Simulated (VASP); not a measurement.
# Cs3GaF6 (Fm-3m) in VASP: further runs

The runs below take Cs3GaF6 through single point, relaxation of cell and atoms, with PBEsol+D3(BJ).

Program: VASP 6.6.1. These are calculated values, not measurements. Logs are shortened: lines on timing, memory, paths and dates and some standing lists are left out, and cuts for length are marked.

### 1 The cell of the first run

It takes space group Fm-3m (No. 225, cubic). The conventional cell has a = 9.262 Å, b = 9.262 Å, c = 9.262 Å, α = 90.00°, β = 90.00°, γ = 90.00°. Cs (site symmetry -43m) has 12 F at 3.30 Å and 4 Cs at 4.01 Å and 4 Ga at 4.01 Å within 4.3 Å. Within 3.6 Å of Cs (site symmetry m-3m) lie 6 F at 2.73 Å. Within 2.5 Å of Ga (site symmetry m-3m) lie 6 F at 1.90 Å. Within 2.5 Å of F (site symmetry 4mm) lie 1 Ga at 1.90 Å.

### 2 Single point, PBEsol+D3(BJ)

INCAR

```
  PREC = Accurate
  ENCUT = 520
  EDIFF = 1E-6
  ISMEAR = 0
  SIGMA = 0.02
  LREAL = F
  LASPH = T
  NELM = 100
  ALGO = Normal
  ISIF = 2
  LWAVE = F
  LCHARG = T
  GGA = PS
  IVDW = 12
  LELF = T
  LVHAR = T
  NBANDS = 52
```

KPOINTS

```
Automatic mesh
0
Gamma
  4 4 4
```

POSCAR

```
Cs3GaF6
1.0
    0.0000000000      4.6309792689      4.6309792689
    4.6309792689      0.0000000000      4.6309792689
    4.6309792689      4.6309792689      0.0000000000
Cs Ga F
3 1 6
Direct
    0.7500000000      0.7500000000      0.7500000000
    0.2500000000      0.2500000000      0.2500000000
    0.0000000000      0.0000000000      0.0000000000
    0.5000000000      0.5000000000      0.5000000000
    0.2946859682      0.7053140318      0.7053140318
    0.7053140318      0.2946859682      0.7053140318
    0.7053140318      0.2946859682      0.2946859682
    0.2946859682      0.7053140318      0.2946859682
    0.7053140318      0.7053140318      0.2946859682
    0.2946859682      0.2946859682      0.7053140318
```

Potentials or basis: VASP PAW PBE potentials, release 64 (Cs_sv, Ga_d, F).

Launch:

```sh
$ cat potpaw_PBE.64/Cs_sv/POTCAR potpaw_PBE.64/Ga_d/POTCAR potpaw_PBE.64/F/POTCAR > POTCAR
$ mpirun -np 1 vasp_std > vasp.out
```

OUTCAR:

```text
PREC = Accurate
   ENCUT = 520
   EDIFF = 1E-6
   ISMEAR = 0
   LREAL = F
   LASPH = T
   NELM = 100
   ISIF = 2
   GGA = PS
   IVDW = 12
 IVDW          = 12

 ion  position               nearest neighbor table
   1  0.750  0.750  0.750-
   2  0.250  0.250  0.250-
   3  0.000  0.000  0.000-
   4  0.500  0.500  0.500-   5 1.90   6 1.90   7 1.90   8 1.90   9 1.90  10 1.90
   5  0.295  0.705  0.705-   4 1.90
   6  0.705  0.295  0.705-   4 1.90
   7  0.705  0.295  0.295-   4 1.90
   8  0.295  0.705  0.295-   4 1.90
   9  0.705  0.705  0.295-   4 1.90
  10  0.295  0.295  0.705-   4 1.90

  LATTYP: Found a face centered cubic cell.
 ALAT       =     9.2619585378

  Lattice vectors:

 A1 = (   0.0000000000,   4.6309792689,   4.6309792689)
 A2 = (   4.6309792689,   0.0000000000,   4.6309792689)
 A3 = (   4.6309792689,   4.6309792689,   0.0000000000)

Analysis of symmetry for initial positions (statically):
=====================================================================
 Subroutine PRICEL returns:
 Original cell was already a primitive cell.

 Routine SETGRP: Setting up the symmetry group for a
 face centered cubic supercell.

 Subroutine GETGRP returns: Found 48 space group operations
 (whereof 48 operations were pure point group operations)
 out of a pool of 48 trial point group operations.

The static configuration has the point symmetry O_h .

Analysis of symmetry for dynamics (positions and initial velocities):
=====================================================================
 Subroutine PRICEL returns:
 Original cell was already a primitive cell.

 Routine SETGRP: Setting up the symmetry group for a
 face centered cubic supercell.

 Subroutine GETGRP returns: Found 48 space group operations
 (whereof 48 operations were pure point group operations)
 out of a pool of 48 trial point group operations.

The dynamic configuration has the point symmetry O_h .

 Subroutine INISYM returns: Found 48 space group operations
 (whereof 48 operations are pure point group operations),
 and found     1 'primitive' translations

----------------------------------------------------------------------------------------

                                     Primitive cell

  volume of cell :     198.6317

  direct lattice vectors                    reciprocal lattice vectors
     0.000000000  4.630979269  4.630979269    -0.107968525  0.107968525  0.107968525
     4.630979269  0.000000000  4.630979269     0.107968525 -0.107968525  0.107968525
     4.630979269  4.630979269  0.000000000     0.107968525  0.107968525 -0.107968525

  length of vectors
     6.549193689  6.549193689  6.549193689     0.187006971  0.187006971  0.187006971

  position of ions in fractional coordinates (direct lattice)
     0.750000000  0.750000000  0.750000000
     0.250000000  0.250000000  0.250000000
     0.000000000  0.000000000  0.000000000
     0.500000000  0.500000000  0.500000000
     0.294685968  0.705314032  0.705314032
     0.705314032  0.294685968  0.705314032
     0.705314032  0.294685968  0.294685968
     0.294685968  0.705314032  0.294685968
     0.705314032  0.705314032  0.294685968
     0.294685968  0.294685968  0.705314032

  ion indices of the primitive-cell ions
   primitive index   ion index
                 1           1
                 2           2
                 3           3
                 4           4
                 5           5
                 6           6
                 7           7
                 8           8
                 9           9
                10          10

----------------------------------------------------------------------------------------

 KPOINTS: Automatic mesh

Automatic generation of k-mesh.
 Grid dimensions read from file:
 generate k-points for:    4    4    4

 Generating k-lattice:

  Cartesian coordinates                     Fractional coordinates (reciprocal lattice)
    -0.026992131  0.026992131  0.026992131     0.250000000  0.000000000  0.000000000
     0.026992131 -0.026992131  0.026992131     0.000000000  0.250000000  0.000000000
     0.026992131  0.026992131 -0.026992131     0.000000000  0.000000000  0.250000000

  Length of vectors
     0.046751743  0.046751743  0.046751743

  Shift w.r.t. Gamma in fractional coordinates (k-lattice)
     0.000000000  0.000000000  0.000000000

 Subroutine IBZKPT returns following result:
 ===========================================

 Found      8 irreducible k-points:

 Following reciprocal coordinates:
            Coordinates               Weight
  0.000000  0.000000  0.000000      1.000000
  0.250000  0.000000  0.000000      8.000000
  0.500000  0.000000  0.000000      4.000000
  0.250000  0.250000  0.000000      6.000000
  0.500000  0.250000  0.000000     24.000000
 -0.250000  0.250000  0.000000     12.000000
  0.500000  0.500000  0.000000      3.000000
 -0.250000  0.500000  0.250000      6.000000
   k-points           NKPTS =      8   k-points in BZ     NKDIM =      8   number of bands    NBANDS=     52
   number of dos      NEDOS =    301   number of ions     NIONS =     10
   total plane-waves  NPLWV = 125000
   dimension x,y,z NGX =    50 NGY =   50 NGZ =   50
   dimension x,y,z NGXF=   100 NGYF=  100 NGZF=  100
   ions per type =               3   1   6
   NGX,Y,Z   is equivalent  to a cutoff of  12.69, 12.69, 12.69 a.u.
   NGXF,Y,Z  is equivalent  to a cutoff of  25.38, 25.38, 25.38 a.u.
 SYSTEM =  unknown system
   PREC   = accura    normal or accurate (medium, high low for compatibility)
   ISTART =      0    job   : 0-new  1-cont  2-samecut
   ICHARG =      2    charge: 1-file 2-atom 10-const
   ISPIN  =      1    spin polarized calculation?
   LNONCOLLINEAR =      F non collinear calculations
   LSORBIT =      F    spin-orbit coupling
   LASPH  =      T    aspherical Exc in radial PAW
   ENCUT  =  520.0 eV  38.22 Ry    6.18 a.u.  12.18 12.18 12.18*2*pi/ulx,y,z
   NELM   =    100;   NELMIN=  2; NELMDL= -5     # of ELM steps
   EDIFF  = 0.1E-05   stopping-criterion for ELM
   LREAL  =      F    real-space projection
   EDIFFG = 0.1E-04   stopping-criterion for IOM
   NSW    =      0    number of steps for IOM
   IBRION =     -1    ionic relax: 0-MD 1-quasi-New 2-CG
   NFREE  =      0    steps in history (QN), initial steepest desc. (CG)
   ISIF   =      2    stress and relaxation
   ISYM   =      2    0-nonsym 1-usesym 2-fastsym
   POTIM  = 0.5000    time-step for ionic-motion
   TEBEG  =    0.0;   TEEND  =   0.0 temperature during run
   PSTRESS=    0.0 pullay stress
   NELECT =      82.0000    total number of electrons
   NUPDOWN=      -1.0000    fix difference up-down
   EMIN   =  10.00;   EMAX   =-10.00  energy-range for DOS
   EFERMI =   0.00;   METHOD = LEGACY
   ISMEAR =     0;   SIGMA  =   0.02  broadening in eV -4-tet -1-fermi 0-gaus
   EFERMI_NEDOS =   21; number of points for ismear=-14 and -15
   IALGO  =     38    algorithm
   IMIX   =      4    mixing-type and parameters
     AMIX     =   0.40;   BMIX     =  1.00
     AMIX_MAG =   1.60;   BMIX_MAG =  1.00
  volume/ion in A,a.u.               =      19.86       134.04
  Fermi-wavevector in a.u.,A,eV,Ry     =   1.218980  2.303538 20.217066  1.485912
  Thomas-Fermi vector in A             =   2.354248
   LORBIT       =      0    0 simple, 1 ext, 2 COOP (PROOUT), +10 PAW based schemes
   GGA     = PS    functional components
   LHFCALC =     F    Hartree Fock is set to
   AEXX    =    0.0000 exact exchange contribution
   IVDW    =    12    specifies the selected vdW correction
   LEPSILON=     F    determine dielectric tensor
   LRPA    =     F    only Hartree local field effects (RPA)
 non-spin polarized calculation
 Gauss-broadening in eV      SIGMA  =   0.02
  energy-cutoff  :      520.00
  volume of cell :      198.63
 maximum number of plane-waves:      5360
 NGX is ok and might be reduce to    50
   NGX = 25   NGY = 25   NGZ = 25

 number of electron      81.9999978 magnetization

 Free energy of the ion-electron system (eV)
  ---------------------------------------------------
  ext. energy  EPLUGINS =         0.00000000
  ---------------------------------------------------
  free energy    TOTEN  =       -45.82566027 eV

  energy without entropy =      -45.82566027  energy(sigma->0) =      -45.82566027

 E-fermi :  -1.3414     XC(G=0):  -9.2306

 val. band max:       -1.4822251725   @ k =   0.5000   0.0000   0.0000
 cond. band min:       4.6212405794   @ k =   0.0000   0.0000   0.0000
 fundamental gap:      6.1034657518
 Fermi energy:        -1.3414055526

 k-point     1 :       0.0000    0.0000    0.0000
  band No.  band energies     occupation
      1     -21.7280      2.00000
      2     -21.0799      2.00000
      3     -21.0799      2.00000
      4     -21.0799      2.00000
      5     -20.9806      2.00000
      6     -20.9806      2.00000
[... 44 lines left out ...]
     51       8.2896      0.00000
     52      10.1136      0.00000

 k-point     2 :       0.2500    0.0000    0.0000
  band No.  band energies     occupation
      1     -21.6877      2.00000
      2     -21.1283      2.00000
      3     -21.0752      2.00000
      4     -21.0752      2.00000
      5     -20.9860      2.00000
      6     -20.9860      2.00000
[... 44 lines left out ...]
     51       8.4154      0.00000
     52       9.1491      0.00000

 k-point     3 :       0.5000    0.0000    0.0000
  band No.  band energies     occupation
      1     -21.6393      2.00000
      2     -21.1846      2.00000
      3     -21.0700      2.00000
      4     -21.0700      2.00000
      5     -20.9917      2.00000
      6     -20.9917      2.00000
[... 44 lines left out ...]
     51       8.5722      0.00000
     52       8.5723      0.00000

 k-point     4 :       0.2500    0.2500    0.0000
  band No.  band energies     occupation
      1     -21.6781      2.00000
      2     -21.1144      2.00000
      3     -21.0814      2.00000
      4     -21.0814      2.00000
      5     -21.0044      2.00000
      6     -20.9804      2.00000
[... 44 lines left out ...]
     51       8.4327      0.00000
     52       8.8916      0.00000

 k-point     5 :       0.5000    0.2500    0.0000
  band No.  band energies     occupation
      1     -21.6350      2.00000
      2     -21.1512      2.00000
      3     -21.0827      2.00000
      4     -21.0769      2.00000
      5     -21.0163      2.00000
      6     -20.9854      2.00000
[... 44 lines left out ...]
     51       8.7158      0.00000
     52       8.7416      0.00000

 k-point     6 :      -0.2500    0.2500    0.0000
  band No.  band energies     occupation
      1     -21.6461      2.00000
      2     -21.1546      2.00000
      3     -21.0868      2.00000
      4     -21.0699      2.00000
      5     -20.9967      2.00000
      6     -20.9918      2.00000
[... 44 lines left out ...]
     51       8.2914      0.00000
     52       8.5000      0.00000

 k-point     7 :       0.5000    0.5000    0.0000
  band No.  band energies     occupation
      1     -21.6297      2.00000
      2     -21.1015      2.00000
      3     -21.0828      2.00000
      4     -21.0828      2.00000
      5     -21.0702      2.00000
      6     -20.9799      2.00000
[... 44 lines left out ...]
     51       8.9786      0.00000
     52       9.4836      0.00000

 k-point     8 :      -0.2500    0.5000    0.2500
  band No.  band energies     occupation
      1     -21.6238      2.00000
      2     -21.1326      2.00000
      3     -21.0923      2.00000
      4     -21.0923      2.00000
      5     -21.0201      2.00000
      6     -20.9877      2.00000
[... 44 lines left out ...]
     51       8.5290      0.00000
     52       9.1575      0.00000

------------------------ aborting loop because EDIFF is reached ----------------------------------------

 Edisp (eV)   -1.37214

 E8    (eV) :    -0.9908

  FORCE on cell =-STRESS in cart. coord.  units (eV):
  Direction    XX          YY          ZZ          XY          YZ          ZX
  --------------------------------------------------------------------------------------
  -------------------------------------------------------------------------------------
  Total       0.16819     0.16819     0.16819     0.00000    -0.00000     0.00000
  in kB       1.35662     1.35662     1.35662     0.00000    -0.00000     0.00000
  external pressure =        1.36 kB  Pullay stress =        0.00 kB

 VOLUME and BASIS-vectors are now :
 -----------------------------------------------------------------------------
  energy-cutoff  :      520.00
  volume of cell :      198.63
      direct lattice vectors                 reciprocal lattice vectors
     0.000000000  4.630979269  4.630979269    -0.107968525  0.107968525  0.107968525
     4.630979269  0.000000000  4.630979269     0.107968525 -0.107968525  0.107968525
     4.630979269  4.630979269  0.000000000     0.107968525  0.107968525 -0.107968525

 POSITION                                       TOTAL-FORCE (eV/Angst)
 -----------------------------------------------------------------------------------
      6.94647      6.94647      6.94647         0.000000      0.000000     -0.000000
      2.31549      2.31549      2.31549         0.000000      0.000000     -0.000000
      0.00000      0.00000      0.00000         0.000000      0.000000     -0.000000
      4.63098      4.63098      4.63098         0.000000      0.000000     -0.000000
      6.53259      4.63098      4.63098         0.062768      0.000000     -0.000000
      4.63098      6.53259      4.63098         0.000000      0.062768     -0.000000
      2.72937      4.63098      4.63098        -0.062768      0.000000     -0.000000
      4.63098      2.72937      4.63098         0.000000     -0.062768     -0.000000
      4.63098      4.63098      6.53259         0.000000      0.000000      0.062768
      4.63098      4.63098      2.72937         0.000000      0.000000     -0.062768
 -----------------------------------------------------------------------------------
    total drift:                               -0.000000     -0.000000     -0.000000

  FREE ENERGIE OF THE ION-ELECTRON SYSTEM (eV)
  ---------------------------------------------------
  free  energy   TOTEN  =       -47.1978035625 eV

  energy  without entropy=      -47.1978035625  energy(sigma->0) =      -47.19780356
```

Wall time 2 min (1 thread of Intel Xeon Platinum 8488C (Sapphire Rapids), shared host); peak memory 0.37 GiB.

What came out:

- Free energy: -47.1978 eV
- Pressure: 0.1 GPa
- Largest force: 0.063 eV/Å
- Band gap on the k mesh: 6.10 eV (least direct gap 6.27 eV)
- Dispersion energy per atom: -0.137 eV

Forces in eV/Å, atoms in the order of the input:
```
Cs   0.000  0.000  0.000
Cs   0.000  0.000  0.000
Cs   0.000  0.000  0.000
Ga   0.000  0.000  0.000
F    0.063  0.000  0.000
F    0.000  0.063  0.000
F   -0.063  0.000  0.000
F    0.000 -0.063  0.000
F    0.000  0.000  0.063
F    0.000  0.000 -0.063
```

Caveat: the PAW data sets were made with another functional, which shifts forces and pressure a little; spin-orbit coupling is left out, which moves the levels of the heavy elements.

(Continued in part 2 of 2.)
